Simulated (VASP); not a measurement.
# SnS: what each functional gives, and what it costs, part 2 of 6

How far up the ladder of functionals must one climb to get the gap of SnS right? LASPH is on for some levels and off for others; the table marks which. The start is a cell from a database of measured crystal structures.

VASP 6.6.1, plane waves and PAW; the level of theory is named at each step.

Still holding for the runs below: Spin-orbit coupling is off here; with elements this heavy it splits and shifts levels by tenths of an eV or more.

So far, least gap on mesh and path (eV): step 2 (bands, level LDA, k 2×4×3) 0.720.

## 3. Bands with PBEsol, k 2×4×3

This step: PBEsol; plane waves and PAW (Sn_d, S) (VASP 6.6.1).

PBEsol restores the gradient expansion of exchange and is tuned for the cells of solids.

The input, INCAR:

```
SYSTEM = SnS
PREC = Accurate
ENCUT = 400
EDIFF = 1E-06
NELM = 100
ISMEAR = 0
SIGMA = 0.02
LREAL = .FALSE.
ALGO = Normal
GGA = PS
NBANDS = 61
LORBIT = 11
LWAVE = .FALSE.
LCHARG = .FALSE.
KPAR = 2
NCORE = 4
```

The input, POSCAR:

```
SnS
1.0
   11.2000000000      0.0000000000      0.0000000000
    0.0000000000      3.9870000000      0.0000000000
    0.0000000000      0.0000000000      4.3340000000
Sn S
4 4
Direct
    0.1194000000      0.2500000000      0.1198000000
    0.3806000000      0.7500000000      0.6198000000
    0.6194000000      0.2500000000      0.3802000000
    0.8806000000      0.7500000000      0.8802000000
    0.8508000000      0.2500000000      0.4793000000
    0.6492000000      0.7500000000      0.9793000000
    0.3508000000      0.2500000000      0.0207000000
    0.1492000000      0.7500000000      0.5207000000
```

The input, KPOINTS:

```
Automatic mesh
0
Gamma
2 4 3
0 0 0
```

The input, KPOINTS_OPT:

```
Line mode
12
Line-mode
Reciprocal
  0.00000000   0.00000000   0.00000000 GAMMA
  0.00000000   0.50000000   0.00000000 X

  0.00000000   0.50000000   0.00000000 X
  0.00000000   0.50000000   0.50000000 S

  0.00000000   0.50000000   0.50000000 S
  0.00000000   0.00000000   0.50000000 Y

  0.00000000   0.00000000   0.50000000 Y
  0.00000000   0.00000000   0.00000000 GAMMA

  0.00000000   0.00000000   0.00000000 GAMMA
  0.50000000   0.00000000   0.00000000 Z

  0.50000000   0.00000000   0.00000000 Z
  0.50000000   0.50000000   0.00000000 U

  0.50000000   0.50000000   0.00000000 U
  0.50000000   0.50000000   0.50000000 R

  0.50000000   0.50000000   0.50000000 R
  0.50000000   0.00000000   0.50000000 T

  0.50000000   0.00000000   0.50000000 T
  0.50000000   0.00000000   0.00000000 Z

  0.00000000   0.00000000   0.50000000 Y
  0.50000000   0.00000000   0.50000000 T

  0.50000000   0.50000000   0.00000000 U
  0.00000000   0.50000000   0.00000000 X

  0.00000000   0.50000000   0.50000000 S
  0.50000000   0.50000000   0.50000000 R
```

Potentials, in the order of the species: Sn_d and S (PBE family, release 64).

The run is started by

```
$ mpirun -np 8 vasp_std
```

Numbers of over 12 decimals in the logs are rounded to 6 here.

The log of the run:

```text
[banner, memory and clock lines left out]
running    8 mpi-ranks, on    1 nodes
 distrk:  each k-point on    4 cores,    2 groups
 distr:  one band on    4 cores,    1 groups

 POSCAR found type information on POSCAR SnS
 POSCAR found :  2 types and       8 ions
 [... a notice as in an earlier step ...]

 LDA part: xc-table for (Slater+PW92), standard interpolation
 POSCAR, INCAR and KPOINTS ok, starting setup
 FFT: planning ... GRIDC
 FFT: planning ... GRID_SOFT
 FFT: planning ... GRID
 WAVECAR not read
 entering main loop
       N       E                     dE             d eps       ncg     rms          rms(c)
DAV:   1     0.814588237335E+03    0.81459E+03   -0.30416E+04  1622   0.151E+03
DAV:   2     0.108687652735E+03   -0.70590E+03   -0.66206E+03  1480   0.471E+02
DAV:   3    -0.297868668203E+02   -0.13847E+03   -0.13280E+03  1639   0.167E+02
DAV:   4    -0.392121018101E+02   -0.94252E+01   -0.93054E+01  1760   0.465E+01
DAV:   5    -0.395059181547E+02   -0.29382E+00   -0.29346E+00  1712   0.881E+00    0.116E+01
DAV:   6    -0.384136159704E+02    0.10923E+01   -0.12695E+00  2018   0.647E+00    0.747E+00
DAV:   7    -0.384040998834E+02    0.95161E-02   -0.75963E-01  1947   0.283E+00    0.220E+00
DAV:   8    -0.383895513442E+02    0.14549E-01   -0.73088E-02  1991   0.157E+00    0.575E-01
DAV:   9    -0.383895918648E+02   -0.40521E-04   -0.97703E-03  1694   0.521E-01    0.164E-01
DAV:  10    -0.383895321392E+02    0.59726E-04   -0.85931E-04  1900   0.166E-01    0.699E-02
DAV:  11    -0.383895846966E+02   -0.52557E-04   -0.24120E-04  1888   0.597E-02    0.382E-02
DAV:  12    -0.383895771463E+02    0.75504E-05   -0.46023E-05  2065   0.320E-02    0.980E-03
DAV:  13    -0.383895775141E+02   -0.36787E-06   -0.73167E-06  1568   0.156E-02
   1 F= -.38389578E+02 E0= -.38389578E+02  d E =-.104738E-38
 Start KPOINTS_OPT (optional k-point list driver)
k-point batch [1-12\144]
       N       E                     dE             ncg
DAV:   1     0.341962069700E+04   -0.73764E+04     1627
DAV:   2    -0.505877114854E+04   -0.84784E+04     1464
DAV:   3    -0.672735183944E+04   -0.16686E+04     1670
DAV:   4    -0.684454294948E+04   -0.11719E+03     1736
DAV:   5    -0.684805655185E+04   -0.35136E+01     1742
DAV:   6    -0.684821894318E+04   -0.16239E+00     1982
DAV:   7    -0.684822506825E+04   -0.61251E-02     2070
DAV:   8    -0.684822511805E+04   -0.49793E-04     1964
DAV:   9    -0.684822511970E+04   -0.16524E-05     1302
DAV:  10    -0.684822511993E+04   -0.22967E-06     1030
[...]
k-point batch [133-144\144]
       N       E                     dE             ncg
DAV:   1     0.304455322711E+04   -0.25231E+05     1633
DAV:   2    -0.543879977559E+04   -0.84834E+04     1480
DAV:   3    -0.702509619814E+04   -0.15863E+04     1754
DAV:   4    -0.712358167793E+04   -0.98485E+02     1744
DAV:   5    -0.712647453032E+04   -0.28929E+01     1760
DAV:   6    -0.712659682707E+04   -0.12230E+00     1898
DAV:   7    -0.712660293522E+04   -0.61082E-02     2112
DAV:   8    -0.712660298113E+04   -0.45911E-04     1936
DAV:   9    -0.712660298279E+04   -0.16582E-05     1240
DAV:  10    -0.712660298301E+04   -0.21726E-06      956
```

It took 71 s on 8 MPI ranks of AMD EPYC 9R45, shared host; peak memory 1.4 GiB.

Parts of OUTCAR (step 3):

```text
 Found     12 irreducible k-points:

   NELECT =      80.0000    total number of electrons

 E-fermi :   6.1583

 k-point     1 :       0.0000    0.0000    0.0000
  band No.  band energies     occupation
    ...
     36       3.9632      2.00000
     37       4.1894      2.00000
     38       4.8954      2.00000
     39       5.3014      2.00000
     40       5.5601      2.00000
     41       6.9498      0.00000
     42       8.9251      0.00000
     43       8.9639      0.00000
     44       9.0634      0.00000
     45       9.3904      0.00000
    ...

 k-point     2 :       0.5000    0.0000    0.0000
  band No.  band energies     occupation
    ...
     36       3.8088      2.00000
     37       3.9692      2.00000
     38       3.9692      2.00000
     39       5.4727      2.00000
     40       5.4727      2.00000
     41       8.6611      0.00000
     42       8.6611      0.00000
     43       8.7321      0.00000
     44       8.7321      0.00000
     45      10.0993      0.00000
    ...

  Total       -0.2466353     -1.3173847     -1.7079979      0.0000000      0.0000000      0.0000000
  in kB       -2.0417975    -10.9061144    -14.1398483      0.0000000      0.0000000      0.0000000
  external PRESSURE =      -9.0292534 kB  Pullay stress =       0.0000000 kB

 POSITION                                       TOTAL-FORCE (eV/Angst)
 -----------------------------------------------------------------------------------
      1.33728      0.99675      0.51921        -0.054840     -0.000000     -0.004378
      4.26272      2.99025      2.68621         0.054840      0.000000     -0.004378
      6.93728      0.99675      1.64779        -0.054840      0.000000      0.004378
      9.86272      2.99025      3.81479         0.054840     -0.000000      0.004378
      9.52896      0.99675      2.07729         0.159278      0.000000     -0.002018
      7.27104      2.99025      4.24429        -0.159278      0.000000     -0.002018
      3.92896      0.99675      0.08971         0.159278      0.000000      0.002018
      1.67104      2.99025      2.25671        -0.159278      0.000000      0.002018
 -----------------------------------------------------------------------------------
    total drift:                                0.000000      0.000000      0.000000

  FREE ENERGIE OF THE ION-ELECTRON SYSTEM (eV)
  ---------------------------------------------------
  free  energy   TOTEN  =       -38.3895775141 eV

  energy  without entropy=      -38.3895775141  energy(sigma->0) =      -38.38957751

 total charge
# of ion       s       p       d       tot
------------------------------------------
    1        1.333   0.755  10.010  12.098
    2        1.333   0.755  10.010  12.098
    3        1.333   0.755  10.010  12.098
    4        1.333   0.755  10.010  12.098
    5        1.350   2.316   0.000   3.666
    6        1.350   2.316   0.000   3.666
    7        1.350   2.316   0.000   3.666
    8        1.350   2.316   0.000   3.666
--------------------------------------------------
tot         10.732  12.285  40.040  63.057

[... 9 parts as in an earlier step ...]

[... 5 further parts left out ...]
```

The PAW data sets were made with PBE, which is usual practice but a small mismatch for other functionals.

This step gave:

* free energy (TOTEN): -38.39 eV
* Fermi energy: 6.158 eV
* pressure: -0.9029 GPa
* least gap on mesh and path: 0.7085 eV
* least direct gap on mesh and path: 0.8453 eV

Electronic bands along the path, in eV, zero at the valence-band top; v1 is the highest filled band, c1 the lowest empty one:

```csv
point,v4,v3,v2,v1,c1,c2,c3,c4
Γ,-1.91,-1.20,-0.79,-0.53,0.86,2.83,2.87,2.97
0.45 of the way,-1.80,-0.82,-0.76,-0.36,1.27,1.32,2.63,2.78
X,-1.04,-1.04,-0.94,-0.94,1.19,1.19,1.61,1.61
0.45 of the way,-2.12,-2.12,-0.86,-0.86,1.24,1.24,2.69,2.69
S,-2.42,-2.42,-1.47,-1.47,2.75,2.75,2.95,2.95
0.55 of the way,-1.41,-1.41,-0.84,-0.84,1.50,1.50,2.89,2.89
Y,-1.00,-1.00,-0.12,-0.12,1.43,1.43,1.93,1.93
0.45 of the way,-1.40,-0.98,-0.59,-0.19,1.28,1.42,2.23,2.44
Γ,-1.91,-1.20,-0.79,-0.53,0.86,2.83,2.87,2.97
0.55 of the way,-1.98,-1.82,-0.72,-0.56,1.66,2.62,2.69,3.08
Z,-2.13,-2.13,-0.62,-0.62,2.57,2.57,2.64,2.64
0.55 of the way,-1.64,-1.64,-0.53,-0.53,1.58,1.58,2.58,2.58
U,-1.11,-1.11,-1.11,-1.11,1.58,1.58,1.58,1.58
0.45 of the way,-1.55,-1.55,-1.55,-1.55,2.27,2.27,2.27,2.27
R,-1.66,-1.66,-1.66,-1.66,2.58,2.58,2.58,2.58
0.55 of the way,-1.60,-1.60,-1.18,-1.18,2.46,2.46,2.94,2.94
T,-0.78,-0.78,-0.07,-0.07,1.38,1.38,1.87,1.87
0.45 of the way,-1.15,-1.15,-0.67,-0.67,1.88,1.88,2.70,2.70
Z,-2.13,-2.13,-0.62,-0.62,2.57,2.57,2.64,2.64
jump to Y,-1.00,-1.00,-0.12,-0.12,1.43,1.43,1.93,1.93
0.55 of the way,-0.85,-0.85,-0.08,-0.08,1.37,1.37,1.92,1.92
T,-0.78,-0.78,-0.07,-0.07,1.38,1.38,1.87,1.87
jump to U,-1.11,-1.11,-1.11,-1.11,1.58,1.58,1.58,1.58
0.55 of the way,-1.10,-1.10,-0.99,-0.99,1.30,1.30,1.67,1.67
X,-1.04,-1.04,-0.94,-0.94,1.19,1.19,1.61,1.61
jump to S,-2.42,-2.42,-1.47,-1.47,2.75,2.75,2.95,2.95
```

Of the projections kept (Sn, S), the largest for each band there; the rest of the weight can lie on other orbitals:

```csv
point,v4,v3,v2,v1,c1,c2,c3,c4
Γ,S 0.84,S 0.56,S 0.72,S 0.68,Sn 0.92,Sn 0.76,Sn 0.73,Sn 0.73
X,Sn 0.54,Sn 0.54,Sn 0.54,Sn 0.54,Sn 0.73,Sn 0.73,Sn 0.61,Sn 0.61
S,S 0.51,S 0.51,S 0.64,S 0.64,Sn 0.68,Sn 0.68,Sn 0.52,Sn 0.52
Y,S 0.55,S 0.55,Sn 0.58,Sn 0.58,Sn 0.71,Sn 0.71,Sn 0.56,Sn 0.56
Γ,S 0.84,S 0.56,S 0.72,S 0.68,Sn 0.92,Sn 0.76,Sn 0.73,Sn 0.73
Z,S 0.81,S 0.81,S 0.71,S 0.71,Sn 0.73,Sn 0.73,Sn 0.75,Sn 0.75
```

Force by atom:

```csv
atom,x (eV/Å),y (eV/Å),z (eV/Å),size
Sn1,-0.055,0.000,-0.004,0.055
Sn2,0.055,0.000,-0.004,0.055
Sn3,-0.055,0.000,0.004,0.055
Sn4,0.055,0.000,0.004,0.055
S5,0.159,0.000,-0.002,0.159
S6,-0.159,0.000,-0.002,0.159
S7,0.159,0.000,0.002,0.159
S8,-0.159,0.000,0.002,0.159
```

The gap is 0.71 eV, indirect. Against LDA that is -0.01 eV; the cost is about the same.

## 4. Bands with PBE, k 2×4×3

This step: PBE; plane waves and PAW (Sn_d, S) (VASP 6.6.1).

PBE, the usual starting point, adds the gradient of the density.

Changes to INCAR since step 3:

```diff
@@ -9,3 +9,3 @@
 ALGO = Normal
-GGA = PS
+GGA = PE
 NBANDS = 61
```

POSCAR is that of step 3.

KPOINTS is that of step 3.

KPOINTS_OPT is that of step 3.

The run is started by

```
$ mpirun -np 8 vasp_std
```

The log of the run:

```text
[banner, memory and clock lines left out]
running    8 mpi-ranks, on    1 nodes
[...]
LDA part: xc-table for (Slater+PW92), standard interpolation
 POSCAR, INCAR and KPOINTS ok, starting setup
[...]
entering main loop
       N       E                     dE             d eps       ncg     rms          rms(c)
DAV:   1     0.818306943246E+03    0.81831E+03   -0.30481E+04  1648   0.151E+03
DAV:   2     0.111601799002E+03   -0.70671E+03   -0.66262E+03  1488   0.474E+02
DAV:   3    -0.271985715388E+02   -0.13880E+03   -0.13322E+03  1660   0.167E+02
DAV:   4    -0.364500191659E+02   -0.92514E+01   -0.91477E+01  1752   0.463E+01
[...]
DAV:  12    -0.354250976112E+02    0.15983E-04   -0.43564E-05  1945   0.301E-02    0.120E-02
DAV:  13    -0.354251022948E+02   -0.46837E-05   -0.12127E-05  1448   0.144E-02    0.628E-03
DAV:  14    -0.354251021275E+02    0.16730E-06   -0.50435E-07   984   0.531E-03
   1 F= -.35425102E+02 E0= -.35425102E+02  d E =-.798165E-31
 Start KPOINTS_OPT (optional k-point list driver)
k-point batch [1-12\144]
       N       E                     dE             ncg
DAV:   1     0.350151239997E+04   -0.72945E+04     1635
DAV:   2    -0.498861609016E+04   -0.84901E+04     1464
DAV:   3    -0.665863315466E+04   -0.16700E+04     1646
DAV:   4    -0.677605311138E+04   -0.11742E+03     1736
[...]
DAV:   8    -0.677974184153E+04   -0.47427E-04     1993
DAV:   9    -0.677974184299E+04   -0.14570E-05     1265
DAV:  10    -0.677974184319E+04   -0.20508E-06     1075
[...]
k-point batch [133-144\144]
       N       E                     dE             ncg
DAV:   1     0.315287477601E+04   -0.25123E+05     1641
DAV:   2    -0.536231122559E+04   -0.85152E+04     1480
DAV:   3    -0.695289694235E+04   -0.15906E+04     1746
DAV:   4    -0.705081863267E+04   -0.97922E+02     1752
[...]
DAV:   8    -0.705379340891E+04   -0.41617E-04     1938
DAV:   9    -0.705379341021E+04   -0.12983E-05     1200
DAV:  10    -0.705379341041E+04   -0.19732E-06     1001
```

Wall time 67 s (8 MPI ranks); peak memory 1.4 GiB.

Parts of OUTCAR (step 4):

```text
  Total        3.4317988      2.4308192      1.9952770      0.0000000      0.0000000      0.0000000
  in kB       28.4105232     20.1238035     16.5181202      0.0000000      0.0000000      0.0000000
  external PRESSURE =      21.6841490 kB  Pullay stress =       0.0000000 kB

 POSITION                                       TOTAL-FORCE (eV/Angst)
 -----------------------------------------------------------------------------------
      1.33728      0.99675      0.51921        -0.123284      0.000000     -0.052376
      4.26272      2.99025      2.68621         0.123284     -0.000000     -0.052376
      6.93728      0.99675      1.64779        -0.123284      0.000000      0.052376
      9.86272      2.99025      3.81479         0.123284      0.000000      0.052376
      9.52896      0.99675      2.07729         0.191691      0.000000     -0.047402
      7.27104      2.99025      4.24429        -0.191691      0.000000     -0.047402
      3.92896      0.99675      0.08971         0.191691      0.000000      0.047402
      1.67104      2.99025      2.25671        -0.191691      0.000000      0.047402
 -----------------------------------------------------------------------------------
    total drift:                                0.000000      0.000000      0.000000

  FREE ENERGIE OF THE ION-ELECTRON SYSTEM (eV)
  ---------------------------------------------------
  free  energy   TOTEN  =       -35.4251021275 eV

  energy  without entropy=      -35.4251021275  energy(sigma->0) =      -35.42510213

[... 2 parts as in an earlier step ...]

[... 1 further part left out ...]
[key lines of the parts left out:]
E-fermi :   6.2720
```

At this level the cell is under a pressure of 2.2 GPa, so at these settings it is away from equilibrium.

The electronic bands at the labelled points (eV, zero at the valence-band top; v1 is the highest filled band, c1 the lowest empty one):

```csv
point,v4,v3,v2,v1,c1,c2,c3,c4
Γ,-1.94,-1.21,-0.81,-0.55,0.91,2.91,2.95,3.02
0.45 of the way,-1.81,-0.84,-0.76,-0.37,1.33,1.37,2.67,2.81
X,-1.04,-1.04,-0.95,-0.95,1.25,1.25,1.65,1.65
0.45 of the way,-2.13,-2.13,-0.87,-0.87,1.29,1.29,2.73,2.73
S,-2.42,-2.42,-1.48,-1.48,2.79,2.79,2.97,2.97
0.55 of the way,-1.42,-1.42,-0.86,-0.86,1.55,1.55,2.93,2.93
Y,-0.99,-0.99,-0.11,-0.11,1.48,1.48,1.97,1.97
0.45 of the way,-1.41,-0.99,-0.59,-0.21,1.34,1.48,2.28,2.47
Γ,-1.94,-1.21,-0.81,-0.55,0.91,2.91,2.95,3.02
0.55 of the way,-2.00,-1.82,-0.74,-0.57,1.70,2.70,2.77,3.12
Z,-2.15,-2.15,-0.64,-0.64,2.63,2.63,2.69,2.69
0.55 of the way,-1.64,-1.64,-0.54,-0.54,1.62,1.62,2.62,2.62
U,-1.10,-1.10,-1.10,-1.10,1.63,1.63,1.63,1.63
0.45 of the way,-1.55,-1.55,-1.55,-1.55,2.30,2.30,2.30,2.30
R,-1.68,-1.68,-1.68,-1.68,2.63,2.63,2.63,2.63
0.55 of the way,-1.59,-1.59,-1.19,-1.19,2.48,2.48,2.98,2.98
T,-0.79,-0.79,-0.07,-0.07,1.43,1.43,1.92,1.92
0.45 of the way,-1.15,-1.15,-0.69,-0.69,1.93,1.93,2.75,2.75
Z,-2.15,-2.15,-0.64,-0.64,2.63,2.63,2.69,2.69
jump to Y,-0.99,-0.99,-0.11,-0.11,1.48,1.48,1.97,1.97
0.55 of the way,-0.85,-0.85,-0.08,-0.08,1.43,1.43,1.97,1.97
T,-0.79,-0.79,-0.07,-0.07,1.43,1.43,1.92,1.92
jump to U,-1.10,-1.10,-1.10,-1.10,1.63,1.63,1.63,1.63
0.55 of the way,-1.09,-1.09,-1.00,-1.00,1.36,1.36,1.71,1.71
X,-1.04,-1.04,-0.95,-0.95,1.25,1.25,1.65,1.65
jump to S,-2.42,-2.42,-1.48,-1.48,2.79,2.79,2.97,2.97
```

Of the projections kept (Sn, S), the largest for each band there; the rest of the weight can lie on other orbitals:

```csv
point,v4,v3,v2,v1,c1,c2,c3,c4
Γ,S 0.84,S 0.55,S 0.72,S 0.68,Sn 0.92,Sn 0.76,Sn 0.73,Sn 0.73
X,Sn 0.54,Sn 0.54,Sn 0.54,Sn 0.54,Sn 0.73,Sn 0.73,Sn 0.61,Sn 0.61
S,S 0.51,S 0.51,S 0.64,S 0.64,Sn 0.68,Sn 0.68,Sn 0.53,Sn 0.53
Y,S 0.56,S 0.56,Sn 0.58,Sn 0.58,Sn 0.72,Sn 0.72,Sn 0.57,Sn 0.57
Γ,S 0.84,S 0.55,S 0.72,S 0.68,Sn 0.92,Sn 0.76,Sn 0.73,Sn 0.73
Z,S 0.82,S 0.82,S 0.71,S 0.71,Sn 0.69,Sn 0.69,Sn 0.80,Sn 0.80
```

The gap is 0.77 eV, indirect. Against LDA that is +0.05 eV; the cost is about the same.

(Part 2 of 6 ends here.)

[Lines on the potential files, build, host, timing and source positions are cut from VASP's logs without a mark.]

[Logs are printed without paths, hosts, clocks, repeated set-up lines and the standing remarks that a program may print on its own settings, such as how far it seeks lower states.]

[Hosts, paths, dates, database ids (printed as entryN), source tags and the programs' standing remarks are cut or masked in the printed files.]

[A measured line is paired with the nearest computed mode of its activity, which favours agreement.]

[In band tables of VASP the shares of atoms and orbitals are scaled to a sum of 1 inside the atoms' spheres.]
